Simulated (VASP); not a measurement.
# GW on Cu2O (Cuprite)

How does the gap of Cu2O (Cuprite) change from the starting functional to GW? The cell has space group Pn-3m. The start is a cell from a database of measured crystal structures.

Calculated with VASP 6.6.1; LDA, no spin polarisation; plane waves and PAW (Cu_GW, O_GW), in the first sound run; inputs show where later runs differ.

**What experiment says.**

For Cu2O, cuprite (literature value for bulk), “Importance of surface oxygen vacancies for ultrafast hot carrier relaxation and transport in Cu2O” (2021, arxiv:2103.03167) quotes earlier work: band gap (direct band gap, experimental column) 2.17 eV.

The database entry behind the starting cell differs from later determinations by our own check (0.1 to 0.3 % short, probably kX units), so it need not match the best structure at ambient conditions.

## 1. Starting point

Symmetry: Pn-3m, No. 224, cubic system. The conventional cell has a = 4.260 Å, b = 4.260 Å, c = 4.260 Å, α = 90.00°, β = 90.00°, γ = 90.00°. Nearest to Cu lie 2 O at 1.84 Å. Nearest to O lie 4 Cu at 1.84 Å. Farther neighbours and most contacts between anions are not listed.

## 2. Ground state

The orbitals come from a self-consistent LDA run with a tight EDIFF and a narrow smearing. KPOINTS_OPT adds the bands along a path, which shows whether the mesh holds the band edges.

INCAR reads:

```
SYSTEM = Cu2O
PREC = Accurate
ENCUT = 440
EDIFF = 1E-08
NELM = 100
ISMEAR = 0
SIGMA = 0.01
LREAL = .FALSE.
ALGO = Normal
GGA = CA
NBANDS = 34
LORBIT = 11
LWAVE = .TRUE.
LCHARG = .FALSE.
KPAR = 8
```

POSCAR reads:

```
Cu2O
1.0
    4.2600000000      0.0000000000      0.0000000000
    0.0000000000      4.2600000000      0.0000000000
    0.0000000000      0.0000000000      4.2600000000
Cu O
4 2
Direct
    0.2500000000      0.2500000000      0.2500000000
    0.2500000000      0.7500000000      0.7500000000
    0.7500000000      0.7500000000      0.2500000000
    0.7500000000      0.2500000000      0.7500000000
    0.0000000000      0.0000000000      0.0000000000
    0.5000000000      0.5000000000      0.5000000000
```

KPOINTS reads:

```
Automatic mesh
0
Gamma
4 4 4
0 0 0
```

KPOINTS_OPT reads:

```
Line mode
12
Line-mode
Reciprocal
  0.00000000   0.00000000   0.00000000 GAMMA
  0.00000000   0.50000000   0.00000000 X

  0.00000000   0.50000000   0.00000000 X
  0.50000000   0.50000000   0.00000000 M

  0.50000000   0.50000000   0.00000000 M
  0.00000000   0.00000000   0.00000000 GAMMA

  0.00000000   0.00000000   0.00000000 GAMMA
  0.50000000   0.50000000   0.50000000 R

  0.50000000   0.50000000   0.50000000 R
  0.00000000   0.50000000   0.00000000 X

  0.50000000   0.50000000   0.00000000 M
  0.50000000   0.50000000   0.50000000 R
```

PAW data sets: Cu_GW and O_GW (LDA family, release 64).

Command:

```sh
$ mpirun -np 8 vasp_std
```

The program printed:

```text
[banner, memory and clock lines left out]
running    8 mpi-ranks, on    1 nodes
 distrk:  each k-point on    1 cores,    8 groups
 distr:  one band on    1 cores,    1 groups

 POSCAR found type information on POSCAR CuO
 POSCAR found :  2 types and       6 ions
|                                                                             |
|           W    W    AA    RRRRR   N    N  II  N    N   GGGG   !!!           |
|           W    W   A  A   R    R  NN   N  II  NN   N  G    G  !!!           |
|           W    W  A    A  R    R  N N  N  II  N N  N  G       !!!           |
|           W WW W  AAAAAA  RRRRR   N  N N  II  N  N N  G  GGG   !            |
|           WW  WW  A    A  R   R   N   NN  II  N   NN  G    G                |
|           W    W  A    A  R    R  N    N  II  N    N   GGGG   !!!           |
|                                                                             |
|     For optimal performance we recommend to set                             |
|       NCORE = 2 up to number-of-cores-per-socket                            |
|     NCORE specifies how many cores store one orbital (NPAR=cpu/NCORE).      |
|     This setting can greatly improve the performance of VASP for DFT.       |
|     The default, NCORE=1 might be grossly inefficient on modern             |
|     multi-core architectures or massively parallel machines. Do your        |
|     Unfortunately you need to use the default for GW and RPA                |
|     calculations (for HF NCORE is supported but not extensively tested      |
|     yet).                                                                   |
|                                                                             |

 LDA part: xc-table for (Slater(with rela. corr.)+CA(PZ))
 , standard interpolation
 POSCAR, INCAR and KPOINTS ok, starting setup
 FFT: planning ... GRIDC
 FFT: planning ... GRID_SOFT
 FFT: planning ... GRID
 WAVECAR not read
 entering main loop
       N       E                     dE             d eps       ncg     rms          rms(c)
DAV:   1     0.574014978009E+03    0.57401E+03   -0.26713E+04   688   0.164E+03
DAV:   2     0.198639873834E+02   -0.55415E+03   -0.53128E+03   786   0.551E+02
DAV:   3    -0.359238214052E+02   -0.55788E+02   -0.54142E+02   916   0.191E+02
DAV:   4    -0.385676840533E+02   -0.26439E+01   -0.26154E+01  1006   0.455E+01
DAV:   5    -0.386502665404E+02   -0.82582E-01   -0.82289E-01   922   0.783E+00    0.217E+01
DAV:   6    -0.364558353097E+02    0.21944E+01   -0.67737E+01   908   0.119E+02    0.389E+01
DAV:   7    -0.328811236024E+02    0.35747E+01   -0.11338E+01   848   0.655E+01    0.120E+01
DAV:   8    -0.326849986756E+02    0.19612E+00   -0.32546E+00  1014   0.210E+01    0.427E+00
DAV:   9    -0.326320866725E+02    0.52912E-01   -0.17866E-01   980   0.511E+00    0.516E-01
DAV:  10    -0.326297353312E+02    0.23513E-02   -0.21917E-02   912   0.150E+00    0.198E-01
DAV:  11    -0.326293565034E+02    0.37883E-03   -0.42235E-03  1048   0.753E-01    0.109E-01
DAV:  12    -0.326292025597E+02    0.15394E-03   -0.40085E-04   936   0.288E-01    0.234E-02
DAV:  13    -0.326291999553E+02    0.26044E-05   -0.99923E-05  1062   0.772E-02    0.784E-03
DAV:  14    -0.326292000236E+02   -0.68381E-07   -0.45706E-06   790   0.223E-02    0.550E-03
DAV:  15    -0.326292001292E+02   -0.10553E-06   -0.42646E-07  1116   0.684E-03    0.474E-03
DAV:  16    -0.326291997411E+02    0.38809E-06   -0.12204E-06  1116   0.142E-02    0.866E-04
DAV:  17    -0.326291997470E+02   -0.58826E-08   -0.75749E-08   730   0.233E-03
   1 F= -.32629200E+02 E0= -.32629200E+02  d E =-.189358E-70
 Start KPOINTS_OPT (optional k-point list driver)
k-point batch [1-10\72]
       N       E                     dE             ncg
DAV:   1     0.530683800175E+04    0.10259E+04      680
DAV:   2    -0.909827216334E+02   -0.53978E+04      780
DAV:   3    -0.578295792851E+03   -0.48731E+03      896
DAV:   4    -0.606814669505E+03   -0.28519E+02      968
DAV:   5    -0.607698870641E+03   -0.88420E+00      992
DAV:   6    -0.607720614457E+03   -0.21744E-01     1006
DAV:   7    -0.607721083659E+03   -0.46920E-03      936
DAV:   8    -0.607721098925E+03   -0.15266E-04     1002
DAV:   9    -0.607721099256E+03   -0.33093E-06      912
DAV:  10    -0.607721099267E+03   -0.11240E-07      720
DAV:  11    -0.607721099270E+03   -0.26414E-08      600
[...]
k-point batch [71-72\72]
       N       E                     dE             ncg
DAV:   1     0.147501063799E+05   -0.26815E+04      136
DAV:   2     0.136745839737E+05   -0.10755E+04      158
DAV:   3     0.135987344794E+05   -0.75849E+02      172
DAV:   4     0.135938932203E+05   -0.48413E+01      224
DAV:   5     0.135937908349E+05   -0.10239E+00      166
DAV:   6     0.135937869446E+05   -0.38903E-02      208
DAV:   7     0.135937868858E+05   -0.58812E-04      156
DAV:   8     0.135937868822E+05   -0.36491E-05      224
DAV:   9     0.135937868821E+05   -0.58040E-07      154
DAV:  10     0.135937868821E+05   -0.31050E-08      136
 writing wavefunctions
```

It took 25 s on 8 MPI ranks of Intel Xeon Platinum 8259CL at 2.50GHz (Skylake/Cascade Lake), shared host; peak memory 1.4 GiB; 3.1 min of CPU time.

The logs omit lines about the potential files and the build; timing stands in the text.

Parts of OUTCAR (step 2):

```text
ion  position               nearest neighbor table
   1  0.250  0.250  0.250-   5 1.84   6 1.84
   2  0.250  0.750  0.750-   5 1.84   6 1.84
   3  0.750  0.750  0.250-   5 1.84   6 1.84
   4  0.750  0.250  0.750-   5 1.84   6 1.84
   5  0.000  0.000  0.000-   1 1.84   2 1.84   3 1.84   4 1.84
   6  0.500  0.500  0.500-   1 1.84   2 1.84   3 1.84   4 1.84

  LATTYP: Found a simple cubic cell.
 ALAT       =     4.2600000000

 Subroutine GETGRP returns: Found 48 space group operations
 (whereof 24 operations were pure point group operations)

The static configuration has the point symmetry T_d .
 The point group associated with its full space group is O_h .

 Found     10 irreducible k-points:

   k-points           NKPTS =     10   k-points in BZ     NKDIM =     10   number of bands    NBANDS=     34

   dimension x,y,z NGX =    30 NGY =   30 NGZ =   30
   dimension x,y,z NGXF=    60 NGYF=   60 NGZF=   60

   ENCUT  =  440.0 eV  32.34 Ry    5.69 a.u.   7.29  7.29  7.29*2*pi/ulx,y,z

   NELECT =      56.0000    total number of electrons

 k-points in reciprocal lattice and weights: Automatic mesh
   0.00000000  0.00000000  0.00000000       0.016
   0.25000000  0.00000000  0.00000000       0.094
   0.50000000  0.00000000  0.00000000       0.047
   0.25000000  0.25000000  0.00000000       0.188
   0.50000000  0.25000000  0.00000000       0.188
   0.50000000  0.50000000  0.00000000       0.047
   0.25000000  0.25000000  0.25000000       0.125
   0.50000000  0.25000000  0.25000000       0.188
   0.50000000  0.50000000  0.25000000       0.094
   0.50000000  0.50000000  0.50000000       0.016

 average (electrostatic) potential at core
       1 -56.4649       2 -56.4649       3 -56.4649       4 -56.4649       5 -74.5646
       6 -74.5646

 E-fermi :   3.1787

 k-point     1 :       0.0000    0.0000    0.0000
  band No.  band energies     occupation
    ...
     24       1.4907      2.00000
     25       1.4907      2.00000
     26       3.0544      2.00000
     27       3.0544      2.00000
     28       3.0544      2.00000
     29       3.5965      0.00000
     30       4.2718      0.00000
     31       4.2718      0.00000
     32      10.9319      0.00000
     33      10.9319      0.00000
    ...

 k-point     2 :       0.2500    0.0000    0.0000
  band No.  band energies     occupation
    ...
     24       1.5068      2.00000
     25       1.5068      2.00000
     26       1.6900      2.00000
     27       2.9013      2.00000
     28       2.9013      2.00000
     29       4.1270      0.00000
     30       5.1901      0.00000
     31       5.6453      0.00000
     32      10.0182      0.00000
     33      10.3938      0.00000
    ...

 k-point     3 :       0.5000    0.0000    0.0000
  band No.  band energies     occupation
    ...
     24       1.3737      2.00000
     25       1.8707      2.00000
     26       1.8707      2.00000
     27       2.6457      2.00000
     28       2.6457      2.00000
     29       5.3248      0.00000
     30       5.3248      0.00000
     31       7.2700      0.00000
     32       7.2700      0.00000
     33      10.3855      0.00000
    ...

  Total       -4.9658520     -4.9658520     -4.9658520      0.0000000      0.0000000     -0.0000000
  in kB     -102.9142612   -102.9142612   -102.9142612      0.0000000      0.0000000     -0.0000000
  external PRESSURE =    -102.9142612 kB  Pullay stress =       0.0000000 kB

  energy-cutoff  :      440.00
  volume of cell :       77.31
      direct lattice vectors                 reciprocal lattice vectors
     4.260000000  0.000000000  0.000000000     0.234741784  0.000000000  0.000000000
     0.000000000  4.260000000  0.000000000     0.000000000  0.234741784  0.000000000
     0.000000000  0.000000000  4.260000000     0.000000000  0.000000000  0.234741784

 POSITION                                       TOTAL-FORCE (eV/Angst)
 -----------------------------------------------------------------------------------
      1.06500      1.06500      1.06500         0.000000      0.000000      0.000000
      1.06500      3.19500      3.19500        -0.000000      0.000000     -0.000000
      3.19500      3.19500      1.06500         0.000000     -0.000000      0.000000
      3.19500      1.06500      3.19500         0.000000      0.000000      0.000000
      0.00000      0.00000      0.00000         0.000000     -0.000000      0.000000
      2.13000      2.13000      2.13000         0.000000     -0.000000      0.000000
 -----------------------------------------------------------------------------------
    total drift:                                0.000000      0.000000      0.000000

  FREE ENERGIE OF THE ION-ELECTRON SYSTEM (eV)
  ---------------------------------------------------
  free  energy   TOTEN  =       -32.6291997470 eV

  energy  without entropy=      -32.6291997470  energy(sigma->0) =      -32.62919975

 total charge
# of ion       s       p       d       f       tot
--------------------------------------------------
    1        0.425   0.325   9.145   0.018   9.913
    2        0.425   0.325   9.145   0.018   9.913
    3        0.425   0.325   9.145   0.018   9.913
    4        0.425   0.325   9.145   0.018   9.913
    5        1.512   3.428   0.000   0.000   4.940
    6        1.512   3.428   0.000   0.000   4.940
--------------------------------------------------
tot          4.724   8.155  36.581   0.071  49.532

[... 3 further parts left out ...]
```

Numbers from this step:

| Item | Value |
| --- | --- |
| free energy (TOTEN) | -32.63 eV |
| Fermi energy | 3.179 eV |
| pressure | -10.29 GPa |
| least gap on mesh and path | 0.5421 eV |
| least direct gap on mesh and path | 0.5421 eV |

The highest empty bands on the path are converged less tightly, to about 0.1 eV. Electronic bands along the path, in eV, zero at the valence-band top; v1 is the highest filled band, c1 the lowest empty one:

| point | v4 | v3 | v2 | v1 | c1 | c2 | c3 | c4 |
| --- | --- | --- | --- | --- | --- | --- | --- | --- |
| Γ | -1.56 | 0.00 | 0.00 | 0.00 | 0.54 | 1.22 | 1.22 | 7.88 |
| 0.45 of the way | -1.57 | -1.24 | -0.13 | -0.13 | 0.99 | 1.99 | 2.49 | 7.23 |
| X | -1.18 | -1.18 | -0.41 | -0.41 | 2.27 | 2.27 | 4.22 | 4.22 |
| 0.55 of the way | -1.24 | -1.24 | -0.57 | -0.57 | 2.21 | 2.21 | 3.87 | 3.87 |
| M | -1.20 | -1.20 | -0.67 | -0.67 | 1.91 | 1.91 | 3.85 | 3.85 |
| 0.55 of the way | -1.52 | -1.19 | -0.54 | -0.24 | 1.35 | 2.48 | 3.01 | 5.72 |
| Γ | -1.56 | 0.00 | 0.00 | 0.00 | 0.54 | 1.22 | 1.22 | 7.88 |
| 0.55 of the way | -1.42 | -0.85 | -0.85 | -0.56 | 2.04 | 3.18 | 3.18 | 4.37 |
| R | -1.02 | -0.57 | -0.57 | -0.57 | 2.44 | 2.44 | 2.44 | 4.86 |
| 0.55 of the way | -1.33 | -1.11 | -0.67 | -0.57 | 2.32 | 2.80 | 3.19 | 4.42 |
| X | -1.18 | -1.18 | -0.41 | -0.41 | 2.27 | 2.27 | 4.22 | 4.22 |
| jump to M | -1.20 | -1.20 | -0.67 | -0.67 | 1.91 | 1.91 | 3.85 | 3.85 |
| 0.45 of the way | -0.99 | -0.99 | -0.86 | -0.60 | 1.71 | 3.31 | 3.39 | 3.39 |
| R | -1.02 | -0.57 | -0.57 | -0.57 | 2.44 | 2.44 | 2.44 | 4.86 |

Of the projections kept (Cu, O), the largest for each band there; the rest of the weight can lie on other orbitals:

| point | v4 | v3 | v2 | v1 | c1 | c2 | c3 | c4 |
| --- | --- | --- | --- | --- | --- | --- | --- | --- |
| Γ | Cu 1.00 | Cu 0.85 | Cu 0.85 | Cu 0.85 | Cu 0.85 | Cu 1.00 | Cu 1.00 | Cu 0.65 |
| X | Cu 0.83 | Cu 0.83 | Cu 0.87 | Cu 0.87 | Cu 0.63 | Cu 0.63 | Cu 1.00 | Cu 1.00 |
| M | Cu 0.84 | Cu 0.84 | Cu 0.87 | Cu 0.87 | Cu 0.87 | Cu 0.87 | Cu 0.51 | Cu 0.51 |
| Γ | Cu 1.00 | Cu 0.85 | Cu 0.85 | Cu 0.85 | Cu 0.85 | Cu 1.00 | Cu 1.00 | Cu 0.65 |
| R | Cu 0.97 | Cu 0.92 | Cu 0.92 | Cu 0.92 | Cu 0.55 | Cu 0.55 | Cu 0.55 | Cu 0.63 |
| X | Cu 0.83 | Cu 0.83 | Cu 0.87 | Cu 0.87 | Cu 0.63 | Cu 0.63 | Cu 1.00 | Cu 1.00 |

The cell has a gap of 0.542 eV on mesh and path and a pressure of -10.3 GPa, which holds the misfit of the given cell and coordinates with this functional, and any error of cutoff, mesh and data sets.

## 3. Empty bands, functional LDA

ALGO = Exact makes the empty bands from the converged ground state in one step. LOPTICS writes the k-derivatives of the orbitals (WAVEDER), which give the long-wavelength limit of the screening.

INCAR reads:

```
SYSTEM = Cu2O
PREC = Accurate
ENCUT = 440
ISMEAR = 0
SIGMA = 0.01
LREAL = .FALSE.
GGA = CA
NBANDS = 504
ALGO = Exact
NELM = 1
LWAVE = .TRUE.
LCHARG = .FALSE.
LOPTICS = .TRUE.
NEDOS = 1000
CSHIFT = 0.1
```

POSCAR is that of step 2.

KPOINTS is that of step 2.

Command:

```sh
$ mpirun -np 8 vasp_std
```

The program printed:

```text
[banner, memory and clock lines left out]
running    8 mpi-ranks, on    1 nodes
 distrk:  each k-point on    8 cores,    1 groups
 distr:  one band on    1 cores,    8 groups

 POSCAR found type information on POSCAR CuO
 POSCAR found :  2 types and       6 ions
 [... a notice as in an earlier step ...]

 LDA part: xc-table for (Slater(with rela. corr.)+CA(PZ))
 , standard interpolation
 found WAVECAR, reading the header
  number of bands has changed, file:    34 present:   504
  trying to continue reading WAVECAR, but it might fail
 POSCAR, INCAR and KPOINTS ok, starting setup
 FFT: planning ... GRIDC
 FFT: planning ... GRID_SOFT
 FFT: planning ... GRID
 reading WAVECAR
 random initialization beyond band           34
 the WAVECAR file was read successfully
 initial charge from wavefunction
 entering main loop
       N       E                     dE             d eps       ncg     rms          rms(c)
DIA:   1    -0.326291997516E+02   -0.32629E+02    0.00000E+00     0   0.000E+00
   1 F= -.32629200E+02 E0= -.32629200E+02  d E =-.338520E-25
 writing wavefunctions
 optical routines
 imaginary and real dielectric function
 recalculating local potential from charge density
 direction            1
 direction            2
 direction            3
```

Elapsed: 18 s, on 8 MPI ranks; peak memory 1.9 GiB; 2.2 min of CPU time.

Parts of OUTCAR (step 3):

```text
 Found     10 irreducible k-points:

   k-points           NKPTS =     10   k-points in BZ     NKDIM =     10   number of bands    NBANDS=    504

   NELECT =      56.0000    total number of electrons

 E-fermi :   3.1254

 k-point     1 :       0.0000    0.0000    0.0000
  band No.  band energies     occupation
    ...
     24       1.4908      2.00000
     25       1.4908      2.00000
     26       3.0544      2.00000
     27       3.0544      2.00000
     28       3.0544      2.00000
     29       3.5965      0.00000
     30       4.2718      0.00000
     31       4.2718      0.00000
     32      10.9319      0.00000
     33      10.9319      0.00000
    ...

 k-point     2 :       0.2500    0.0000    0.0000
  band No.  band energies     occupation
    ...
     24       1.5068      2.00000
     25       1.5068      2.00000
     26       1.6900      2.00000
     27       2.9014      2.00000
     28       2.9014      2.00000
     29       4.1270      0.00000
     30       5.1901      0.00000
     31       5.6453      0.00000
     32      10.0182      0.00000
     33      10.3913      0.00000
    ...

  Total       -4.9749613     -4.9749613     -4.9749613     -0.0000000     -0.0000000      0.0000000
  in kB     -103.1030456   -103.1030456   -103.1030456     -0.0000000     -0.0000000      0.0000000
  external PRESSURE =    -103.1030456 kB  Pullay stress =       0.0000000 kB

 POSITION                                       TOTAL-FORCE (eV/Angst)
 -----------------------------------------------------------------------------------
      1.06500      1.06500      1.06500         0.000000      0.000000     -0.000000
      1.06500      3.19500      3.19500        -0.000000      0.000000      0.000000
      3.19500      3.19500      1.06500         0.000000     -0.000000      0.000000
      3.19500      1.06500      3.19500        -0.000000     -0.000000     -0.000000
      0.00000      0.00000      0.00000        -0.000000      0.000000      0.000000
      2.13000      2.13000      2.13000        -0.000000     -0.000000     -0.000000
 -----------------------------------------------------------------------------------
    total drift:                                0.000000      0.000000      0.000000

  FREE ENERGIE OF THE ION-ELECTRON SYSTEM (eV)
  ---------------------------------------------------
  free  energy   TOTEN  =       -32.6291997516 eV

  energy  without entropy=      -32.6291997516  energy(sigma->0) =      -32.62919975

 plasma frequency squared (from intraband transitions) (eV^2)
  --------------------------------------------------------------------------------------
       0.000       0.000       0.000
       0.000       0.000       0.000
       0.000       0.000       0.000

[... 8 parts as in an earlier step ...]

[... 5 further parts left out ...]
```

The gap is read on the k-mesh alone, so it is an upper bound where the band edges lie off the mesh.

A gap read on the k-mesh alone can miss the band edges.

Numbers from this step:

```yaml
gap_on_the_k_mesh: 0.5421 eV
least_direct_gap_on_the_k_mesh: 0.5421 eV
```

WAVECAR now holds 504 bands for 56 electrons. Its independent-particle dielectric tensor has xx, yy, zz = 11.8, 11.8, 11.8 on this mesh, which isn't tested for convergence in mesh or bands and lacks local fields.

(Continued in part 2 of 4.)

[Lines on the potential files, build, host, timing and source positions are cut from VASP's logs without a mark.]

[Logs are printed without paths, hosts, clocks, repeated set-up lines and the standing remarks that a program may print on its own settings, such as how far it seeks lower states.]

[Hosts, paths, dates, database ids (printed as entryN), source tags and the programs' standing remarks are cut or masked in the printed files.]

[Pressures printed for these runs are not shown converged in the cutoff: they can be off by several GPa and have the wrong sign.]

[In band tables of VASP the shares of atoms and orbitals are scaled to a sum of 1 inside the atoms' spheres.]
